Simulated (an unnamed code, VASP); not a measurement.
# Si (Silicon): VASP beside the unnamed code, part 2 of 3

One calculation is typed for both programs; each brings its own data sets. How far apart do they land? The structure shown comes from an earlier run, which isn't shown and may have moved the atoms alone.

VASP 6.6.1 and the unnamed code.

So far: The structure; the unnamed code: elastic constants, PBEsol, pair 1.

## Step 3: VASP: elastic constants, PBEsol, pair 1

Level of this step: PBEsol; plane waves and PAW (Si) (VASP).

The same cell, functional, mesh and smearing now go to VASP, with its own data sets.

Lines of VASP's logs that name or quote its potential files are left out.

File INCAR:

```
SYSTEM = Si
PREC = Accurate
ENCUT = 500
EDIFF = 1E-08
NELM = 120
ISMEAR = 0
SIGMA = 0.02
LREAL = .FALSE.
ALGO = Normal
GGA = PS
NBANDS = 10
LORBIT = 11
LWAVE = .FALSE.
LCHARG = .FALSE.
ISIF = 3
IBRION = 6
NFREE = 2
POTIM = 0.015
NSW = 1
LASPH = .TRUE.
GGA_COMPAT = .FALSE.
EFERMI = MIDGAP
KPAR = 2
```

File POSCAR:

```
Si
1.0
    0.0000000000      2.7175426175      2.7175426175
    2.7175426175      0.0000000000      2.7175426175
    2.7175426175      2.7175426175      0.0000000000
Si
2
Direct
    0.0000000000      0.0000000000      0.0000000000
    0.2500000000      0.2500000000      0.2500000000
```

File KPOINTS:

```
Automatic mesh
0
Gamma
6 6 6
0 0 0
```

The projector-augmented-wave data sets are Si (PBE family, release 64).

Launch:

```
mpirun -np 2 vasp_std
```

Numbers of over 12 decimals in the logs are rounded to 6 here.

What it wrote:

```text
[banner, memory and clock lines left out]
running    2 mpi-ranks, on    1 nodes
 distrk:  each k-point on    1 cores,    2 groups
 distr:  one band on    1 cores,    1 groups

 POSCAR found type information on POSCAR Si
 POSCAR found :  1 types and       2 ions
|                                                                             |
|               ----> ADVICE to this user running VASP <----                  |
|                                                                             |
|     You enforced a specific xc type in the INCAR file but a different       |
|     [... a line on the potential file left out ...]
|     I HOPE YOU KNOW WHAT YOU ARE DOING!                                     |
|                                                                             |

 LDA part: xc-table for (Slater+PW92), standard interpolation
 POSCAR, INCAR and KPOINTS ok, starting setup
 FFT: planning ... GRIDC
 FFT: planning ... GRID_SOFT
 FFT: planning ... GRID
 WAVECAR not read
 entering main loop
       N       E                     dE             d eps       ncg     rms          rms(c)
DAV:   1     0.666149943172E+01    0.66615E+01   -0.31012E+03   320   0.590E+02
DAV:   2    -0.112316020749E+02   -0.17893E+02   -0.17555E+02   452   0.838E+01
DAV:   3    -0.116919878764E+02   -0.46039E+00   -0.45958E+00   412   0.126E+01
DAV:   4    -0.116946719585E+02   -0.26841E-02   -0.26836E-02   398   0.121E+00
DAV:   5    -0.116946943010E+02   -0.22343E-04   -0.22342E-04   394   0.993E-02    0.497E+00
DAV:   6    -0.115383790955E+02    0.15632E+00   -0.88202E-02   378   0.128E+00    0.297E+00
DAV:   7    -0.114669765283E+02    0.71403E-01   -0.15634E-01   354   0.179E+00    0.184E-01
DAV:   8    -0.114675650288E+02   -0.58850E-03   -0.52753E-03   358   0.442E-01    0.787E-02
DAV:   9    -0.114676267532E+02   -0.61724E-04   -0.91916E-05   442   0.685E-02    0.541E-02
DAV:  10    -0.114676379777E+02   -0.11225E-04   -0.10680E-05   378   0.195E-02    0.760E-03
DAV:  11    -0.114676377499E+02    0.22785E-06   -0.48066E-07   406   0.378E-03    0.223E-03
DAV:  12    -0.114676377449E+02    0.49499E-08   -0.13900E-07   352   0.244E-03    0.160E-03
DAV:  13    -0.114676377708E+02   -0.25894E-07   -0.14233E-09   270   0.244E-04    0.149E-04
DAV:  14    -0.114676377739E+02   -0.30557E-08   -0.12747E-10   184   0.896E-05
   1 F= -.11467638E+02 E0= -.11467638E+02  d E =-.300013E-97
[... from here on, the cycles between the ionic steps are left out ...]
   2 F= -.11463633E+02 E0= -.11463633E+02  d E =-.135860E-83
   3 F= -.11462785E+02 E0= -.11462785E+02  d E =-.721228E-49
   7 F= -.11462785E+02 E0= -.11462785E+02  d E =-.721106E-49
   8 F= -.11464757E+02 E0= -.11464757E+02  d E =-.124462E-67
   9 F= -.11464757E+02 E0= -.11464757E+02  d E =-.123687E-67
  10 F= -.11464757E+02 E0= -.11464757E+02  d E =-.124300E-67
  11 F= -.11464757E+02 E0= -.11464757E+02  d E =-.124031E-67
  12 F= -.11464757E+02 E0= -.11464757E+02  d E =-.123997E-67
  13 F= -.11464757E+02 E0= -.11464757E+02  d E =-.124210E-67
  14 F= -.11466126E+02 E0= -.11466126E+02  d E =-.110270E-66
 Finite differences progress:
  Degree of freedom:   7/  7
  Displacement:        1/  2
  Total:              13/ 14
 bond charge predicted
       N       E                     dE             d eps       ncg     rms          rms(c)
DAV:   1    -0.114656472587E+02    0.47859E-03   -0.14032E-01   920   0.202E+00    0.142E-01
DAV:   2    -0.114662025828E+02   -0.55532E-03   -0.65702E-03  1138   0.551E-01    0.766E-02
DAV:   3    -0.114661287659E+02    0.73817E-04   -0.15048E-04  1040   0.764E-02    0.127E-02
DAV:   4    -0.114661267932E+02    0.19728E-05   -0.18869E-05  1132   0.266E-02    0.386E-03
DAV:   5    -0.114661258661E+02    0.92710E-06   -0.25295E-06  1096   0.886E-03    0.105E-03
DAV:   6    -0.114661258564E+02    0.96935E-08   -0.46849E-07  1096   0.393E-03    0.537E-04
DAV:   7    -0.114661258483E+02    0.80722E-08   -0.34681E-08  1000   0.100E-03
  15 F= -.11466126E+02 E0= -.11466126E+02  d E =-.111299E-66
 Finite differences progress:
  Degree of freedom:   7/  7
  Displacement:        2/  2
  Total:              14/ 14
```

Hardware: 2 MPI ranks of AMD EPYC 9R45 (Zen 5), shared host.

From OUTCAR (step 3):

```text
ion  position               nearest neighbor table
   1  0.000  0.000  0.000-   2 2.35   2 2.35   2 2.35   2 2.35
   2  0.250  0.250  0.250-   1 2.35   1 2.35   1 2.35   1 2.35

  LATTYP: Found a face centered cubic cell.
 ALAT       =     5.4350852350

 Subroutine GETGRP returns: Found 48 space group operations
 (whereof 24 operations were pure point group operations)

The static configuration has the point symmetry T_d .
 The point group associated with its full space group is O_h .

 Found     16 irreducible k-points:

   k-points           NKPTS =     16   k-points in BZ     NKDIM =     16   number of bands    NBANDS=     10

   dimension x,y,z NGX =    28 NGY =   28 NGZ =   28
   dimension x,y,z NGXF=    56 NGYF=   56 NGZF=   56

   ENCUT  =  500.0 eV  36.75 Ry    6.06 a.u.   7.01  7.01  7.01*2*pi/ulx,y,z

   NELECT =       8.0000    total number of electrons

 k-points in reciprocal lattice and weights: Automatic mesh
   0.00000000  0.00000000  0.00000000       0.005
   0.16666667  0.00000000  0.00000000       0.037
   0.33333333  0.00000000  0.00000000       0.037
   0.50000000  0.00000000  0.00000000       0.019
   0.16666667  0.16666667  0.00000000       0.028
   0.33333333  0.16666667  0.00000000       0.111
   0.50000000  0.16666667  0.00000000       0.111
  -0.33333333  0.16666667  0.00000000       0.111
  -0.16666667  0.16666667  0.00000000       0.056
[...]
-0.33333333  0.33333333  0.16666667       0.111
  -0.33333333  0.50000000  0.16666667       0.056

 average (electrostatic) potential at core
       1 -83.0510       2 -83.0510

 E-fermi :   6.0871

 k-point     1 :       0.0000    0.0000    0.0000
  band No.  band energies     occupation
      1      -6.2018      2.00000
      2       5.7024      2.00000
      3       5.7749      2.00000
      4       5.8463      2.00000
      5       8.2445      0.00000
      6       8.2857      0.00000
      7       8.3286      0.00000
      8       9.0706      0.00000
      9      13.4565      0.00000
    ...

 k-point     2 :       0.1667    0.0000    0.0000
  band No.  band energies     occupation
      1      -5.8408      2.00000
      2       3.4026      2.00000
      3       5.2629      2.00000
      4       5.3456      2.00000
      5       8.0392      0.00000
      6       8.9048      0.00000
      7       8.9673      0.00000
      8      11.1682      0.00000
      9      12.7999      0.00000
    ...

 k-point     3 :       0.3333    0.0000    0.0000
  band No.  band energies     occupation
      1      -4.8261      2.00000
      2       0.4387      2.00000
      3       4.7211      2.00000
      4       4.7980      2.00000
      5       7.4453      0.00000
      6       9.1617      0.00000
      7       9.2485      0.00000
      8      13.4624      0.00000
      9      13.6973      0.00000
    ...

  Total        0.0262459      0.0298887      0.0298887      0.0000000     -0.1457570      0.0000000
  in kB        1.0476440      1.1930479      1.1930479      0.0000000     -5.8180979      0.0000000
  external PRESSURE =       1.1445799 kB  Pullay stress =       0.0000000 kB

  energy-cutoff  :      500.00
  volume of cell :       40.14
      direct lattice vectors                 reciprocal lattice vectors
     0.000000000  2.717542617  2.717542617    -0.183989755  0.183989755  0.183989755
     2.717542617  0.000000000  2.717542617     0.183989755 -0.183989755  0.183989755
     2.717542617  2.717542617  0.000000000     0.183989755  0.183989755 -0.183989755

 POSITION                                       TOTAL-FORCE (eV/Angst)
 -----------------------------------------------------------------------------------
     -0.01500      0.00000      0.00000         0.201564      0.000000      0.000000
      1.35877      1.35877      1.35877        -0.201564      0.000000      0.000000
 -----------------------------------------------------------------------------------
    total drift:                                0.000036      0.000000     -0.000000

  FREE ENERGIE OF THE ION-ELECTRON SYSTEM (eV)
  ---------------------------------------------------
  free  energy   TOTEN  =       -11.4661258483 eV

  energy  without entropy=      -11.4661258483  energy(sigma->0) =      -11.46612585

  SYMMETRIZED ELASTIC MODULI (kBar)
 Direction    XX          YY          ZZ          XY          YZ          ZX
 --------------------------------------------------------------------------------
 XX        1569.8852    631.5570    631.5570      0.0000     -0.0000      0.0000
 YY         631.5570   1569.8852    631.5570      0.0000     -0.0000      0.0000
 ZZ         631.5570    631.5570   1569.8852     -0.0000      0.0000      0.0000
 XY           0.0000      0.0000     -0.0000   1022.6256      0.0000      0.0000
 YZ          -0.0000     -0.0000      0.0000      0.0000   1022.6256      0.0000
 ZX           0.0000      0.0000      0.0000      0.0000      0.0000   1022.6256
 --------------------------------------------------------------------------------

 Eigenvectors and eigenvalues of the dynamical matrix
 ----------------------------------------------------

   1 f  =   15.292706 THz    96.086905 2PiTHz  510.109761 cm-1    63.245521 meV
             X         Y         Z           dx          dy          dz
      0.000000  0.000000  0.000000     0.000000   -0.707107    0.000000
      1.358771  1.358771  1.358771     0.000000    0.707107    0.000000

   2 f  =   15.292706 THz    96.086905 2PiTHz  510.109761 cm-1    63.245521 meV
             X         Y         Z           dx          dy          dz
      0.000000  0.000000  0.000000    -0.707107    0.000000    0.000000
      1.358771  1.358771  1.358771     0.707107    0.000000    0.000000

   3 f  =   15.292706 THz    96.086905 2PiTHz  510.109761 cm-1    63.245521 meV
             X         Y         Z           dx          dy          dz
      0.000000  0.000000  0.000000     0.000000    0.000000   -0.707107
      1.358771  1.358771  1.358771     0.000000    0.000000    0.707107

   4 f  =    0.000000 THz     0.000000 2PiTHz    0.000000 cm-1     0.000000 meV
             X         Y         Z           dx          dy          dz
      0.000000  0.000000  0.000000     0.707107    0.000000    0.000000
      1.358771  1.358771  1.358771     0.707107    0.000000    0.000000

   5 f  =    0.000000 THz     0.000000 2PiTHz    0.000000 cm-1     0.000000 meV
             X         Y         Z           dx          dy          dz
      0.000000  0.000000  0.000000     0.000000    0.707107    0.000000
      1.358771  1.358771  1.358771     0.000000    0.707107    0.000000

   6 f  =    0.000000 THz     0.000000 2PiTHz    0.000000 cm-1     0.000000 meV
             X         Y         Z           dx          dy          dz
      0.000000  0.000000  0.000000     0.000000    0.000000    0.707107
      1.358771  1.358771  1.358771     0.000000    0.000000    0.707107

 ELASTIC MODULI CONTR FROM IONIC RELAXATION (kBar)
 Direction    XX          YY          ZZ          XY          YZ          ZX
 --------------------------------------------------------------------------------
 XX          -0.0000     -0.0000     -0.0000     -0.0000     -0.0000     -0.0000
 YY          -0.0000     -0.0000     -0.0000     -0.0000     -0.0000      0.0000
 ZZ          -0.0000     -0.0000     -0.0000     -0.0000     -0.0000     -0.0000
 XY          -0.0000     -0.0000     -0.0000   -280.6543      0.0000      0.0000
 YZ          -0.0000     -0.0000     -0.0000      0.0000   -280.6543      0.0000
 ZX          -0.0000      0.0000     -0.0000      0.0000      0.0000   -280.6543
 --------------------------------------------------------------------------------

 TOTAL ELASTIC MODULI (kBar)
 Direction    XX          YY          ZZ          XY          YZ          ZX
 --------------------------------------------------------------------------------
 XX        1569.8852    631.5570    631.5570      0.0000     -0.0000      0.0000
 YY         631.5570   1569.8852    631.5570      0.0000     -0.0000      0.0000
 ZZ         631.5570    631.5570   1569.8852     -0.0000      0.0000      0.0000
 XY           0.0000      0.0000     -0.0000    741.9714      0.0000      0.0000
 YZ          -0.0000     -0.0000      0.0000      0.0000    741.9714      0.0000
 ZX           0.0000      0.0000      0.0000      0.0000      0.0000    741.9714
 --------------------------------------------------------------------------------

 total charge
# of ion       s       p       d       tot
------------------------------------------
    1        0.749   0.941   0.000   1.690
    2        0.749   0.941   0.000   1.690
--------------------------------------------------
tot          1.498   1.882   0.000   3.380

[... 3 further parts left out ...]
```

CONTCAR:

```
Si
   1.00000000000000
     0.0000000000000000    2.7175426174999999    2.7175426174999999
     2.7175426174999999    0.0000000000000000    2.7175426174999999
     2.7175426174999999    2.7175426174999999    0.0000000000000000
  Si
     2
Direct
     0.0027598463228148   -0.0027598463228148   -0.0027598463228148
     0.2500000000000000    0.2500000000000000    0.2500000000000000
```

Levels, forces or a CONTCAR printed for this step are those of its last displaced cell, not of the structure at rest.

## Step 4: Differences

Known differences besides the potentials themselves: the cutoff is 420 eV in the unnamed code and 500 eV in VASP; the unnamed code makes its cores anew for this functional, VASP keeps those of its PBE data sets; VASP takes each elastic constant from one size of strain, the unnamed code from those that its log lists. Total energies have different zeros and are not compared.

Both answers:

```csv
quantity,unnamed code,VASP,difference
C11 (GPa),156.8,157.0,-0.12 %
C22 (GPa),156.8,157.0,-0.12 %
C33 (GPa),156.8,157.0,-0.12 %
C12 (GPa),62.8,63.2,-0.61 %
C13 (GPa),62.8,63.2,-0.61 %
C23 (GPa),62.8,63.2,-0.61 %
C44 (GPa),73.7,74.2,-0.70 %
C55 (GPa),73.7,74.2,-0.70 %
C66 (GPa),73.7,74.2,-0.70 %
```

## Step 5: unnamed code: elastic constants, PBEsol, pair 2

Elastic constants are differences of stresses under small strains, so they test the stress and the mesh.

The structure shown comes from an earlier run, which isn't shown and may have moved the atoms alone.

File input.yaml:

```yaml
crystal:
  lattice:
    - [0.0, 2.7168303405, 2.7168303405]
    - [2.7168303405, 0.0, 2.7168303405]
    - [2.7168303405, 2.7168303405, 0.0]
  atoms:
    - { symbol: Si, position: [0.0, 0.0, 0.0] }
    - { symbol: Si, position: [0.25, 0.25, 0.25] }
kpoints:
  mp_grid: { grid: [10, 10, 10] }
hamiltonian:
  xc: pbesol
scf:
  occupations: { method: gaussian, width: 0.02 }
output:
  forces: true
  stress: true
  eigenvalues: true
elastic:
  mode: relaxed_ion
  stencil: two_point
```

Launch:

```
dft run input.yaml --threads 4 --pin off --max-ram 8192MiB --backend cpu --events-out ev --progress --plain --runs-dir out
```

What it wrote:

```text
[...]
Crystal: 2 atoms, lattice volume = 40.107 Å³
Basis set: ecut = 420 eV, 749 PW (Γ), exchange–correlation on 54×54×54 points (8 copies of the dense FFT grid, shifted against one another)
Bands: 8, of which v1, the nominal top of the filled ones, is band 4 counted from 1 (3 counted from 0)
Symmetry: 48 space group operations
[...]
k-points: 47 of 1000
[...]
2.000e-3       0.3121       -1242.9842403       5   15129    801   relax 0 steps, max|allowed force component| 2.08e-17 eV/Å
[...]
δ    σ_23 (GPa)             F (eV)   n_scf  n_hpsi   n_pw
    -2.000e-3      -0.1470       -1242.9842814       6   25440    801   relax 3 steps, max|allowed force component| 9.02e-8 eV/Å
     2.000e-3       0.1470       -1242.9842814       7   26783    801   relax 2 steps, max|allowed force component| 3.65e-7 eV/Å
[key lines of the parts left out:]
SCF converged after 8 iterations
Free energy (F): -1242.984324 eV
Fermi energy:    6.401572 eV
P = ⅓ Tr σ = 0.0007 GPa (0.007 kbar)
```

Elapsed: 9.3 s, on 4 threads of Intel Xeon at 2.70GHz, shared host; peak memory 0.41 GiB.

## Step 6: VASP: elastic constants, PBEsol, pair 2

The same cell, functional, mesh and smearing now go to VASP, with its own data sets.

INCAR is that of step 3.

File POSCAR:

```
Si
1.0
    0.0000000000      2.7168303405      2.7168303405
    2.7168303405      0.0000000000      2.7168303405
    2.7168303405      2.7168303405      0.0000000000
Si
2
Direct
    0.0000000000      0.0000000000      0.0000000000
    0.2500000000      0.2500000000      0.2500000000
```

File KPOINTS:

```
Automatic mesh
0
Gamma
10 10 10
0 0 0
```

Launch:

```
mpirun -np 2 vasp_std
```

What it wrote:

```text
[banner, memory and clock lines left out]
running    2 mpi-ranks, on    1 nodes
[...]
[... a notice as in an earlier step ...]

 LDA part: xc-table for (Slater+PW92), standard interpolation
 POSCAR, INCAR and KPOINTS ok, starting setup
[...]
entering main loop
       N       E                     dE             d eps       ncg     rms          rms(c)
DAV:   1     0.552488870378E+01    0.55249E+01   -0.31775E+03   948   0.600E+02
DAV:   2    -0.112916897812E+02   -0.16817E+02   -0.16160E+02  1350   0.823E+01
DAV:   3    -0.117120601047E+02   -0.42037E+00   -0.41976E+00  1206   0.118E+01
DAV:   4    -0.117150163891E+02   -0.29563E-02   -0.29559E-02  1182   0.124E+00
[...]
DAV:  12    -0.114926367224E+02    0.15657E-07   -0.13791E-07  1032   0.243E-03    0.188E-03
DAV:  13    -0.114926367509E+02   -0.28500E-07   -0.17575E-09   708   0.264E-04    0.154E-04
DAV:  14    -0.114926367535E+02   -0.25631E-08   -0.12959E-10   522   0.913E-05
   1 F= -.11492637E+02 E0= -.11492637E+02  d E =-.164544E-63
[... from here on, the cycles between the ionic steps are left out ...]
   2 F= -.11488636E+02 E0= -.11488636E+02  d E =-.854324E-51
   3 F= -.11487797E+02 E0= -.11487797E+02  d E =-.921679E-26
   7 F= -.11487797E+02 E0= -.11487797E+02  d E =-.921550E-26
   8 F= -.11489730E+02 E0= -.11489730E+02  d E =-.183315E-57
   9 F= -.11489730E+02 E0= -.11489730E+02  d E =-.182360E-57
  10 F= -.11489730E+02 E0= -.11489730E+02  d E =-.183198E-57
  11 F= -.11489730E+02 E0= -.11489730E+02  d E =-.182455E-57
  12 F= -.11489730E+02 E0= -.11489730E+02  d E =-.182922E-57
  13 F= -.11489730E+02 E0= -.11489730E+02  d E =-.182658E-57
  14 F= -.11491132E+02 E0= -.11491132E+02  d E =-.155893E-46
  15 F= -.11491132E+02 E0= -.11491132E+02  d E =-.155860E-46
 Finite differences progress:
  Degree of freedom:   7/  7
  Displacement:        2/  2
  Total:              14/ 14
```

From OUTCAR (step 6):

```text
  Total        0.0257803      0.0295125      0.0295125      0.0000000     -0.1483518      0.0000000
  in kB        1.0298660      1.1789580      1.1789580      0.0000000     -5.9263286      0.0000000
  external PRESSURE =       1.1292607 kB  Pullay stress =       0.0000000 kB

 POSITION                                       TOTAL-FORCE (eV/Angst)
 -----------------------------------------------------------------------------------
     -0.01500      0.00000      0.00000         0.200616      0.000000      0.000000
      1.35842      1.35842      1.35842        -0.200616     -0.000000     -0.000000
 -----------------------------------------------------------------------------------
    total drift:                                0.000028      0.000000      0.000000

  FREE ENERGIE OF THE ION-ELECTRON SYSTEM (eV)
  ---------------------------------------------------
  free  energy   TOTEN  =       -11.4911319429 eV

  energy  without entropy=      -11.4911319429  energy(sigma->0) =      -11.49113194

[... 3 further parts left out ...]
[key lines of the parts left out:]
E-fermi :   6.0434
```

Levels, forces or a CONTCAR printed for this step are those of its last displaced cell, not of the structure at rest.

## Step 7: Differences

Both answers:

```csv
quantity,unnamed code,VASP,difference
C11 (GPa),156.6,156.8,-0.12 %
C22 (GPa),156.6,156.8,-0.12 %
C33 (GPa),156.6,156.8,-0.12 %
C12 (GPa),62.4,62.8,-0.61 %
C13 (GPa),62.4,62.8,-0.61 %
C23 (GPa),62.4,62.8,-0.61 %
C44 (GPa),73.5,74.0,-0.67 %
C55 (GPa),73.5,74.0,-0.67 %
C66 (GPa),73.5,74.0,-0.67 %
```

(Continued in part 3 of 3.)

[Lines on the potential files, build, host, timing and source positions are cut from VASP's logs without a mark.]

[Logs are printed without paths, hosts, clocks, repeated set-up lines and the standing remarks that a program may print on its own settings, such as how far it seeks lower states.]

[Hosts, paths, dates, database ids (printed as entryN), source tags and the programs' standing remarks are cut or masked in the printed files.]

[VASP runs that did not converge can be left out without a line of their own.]
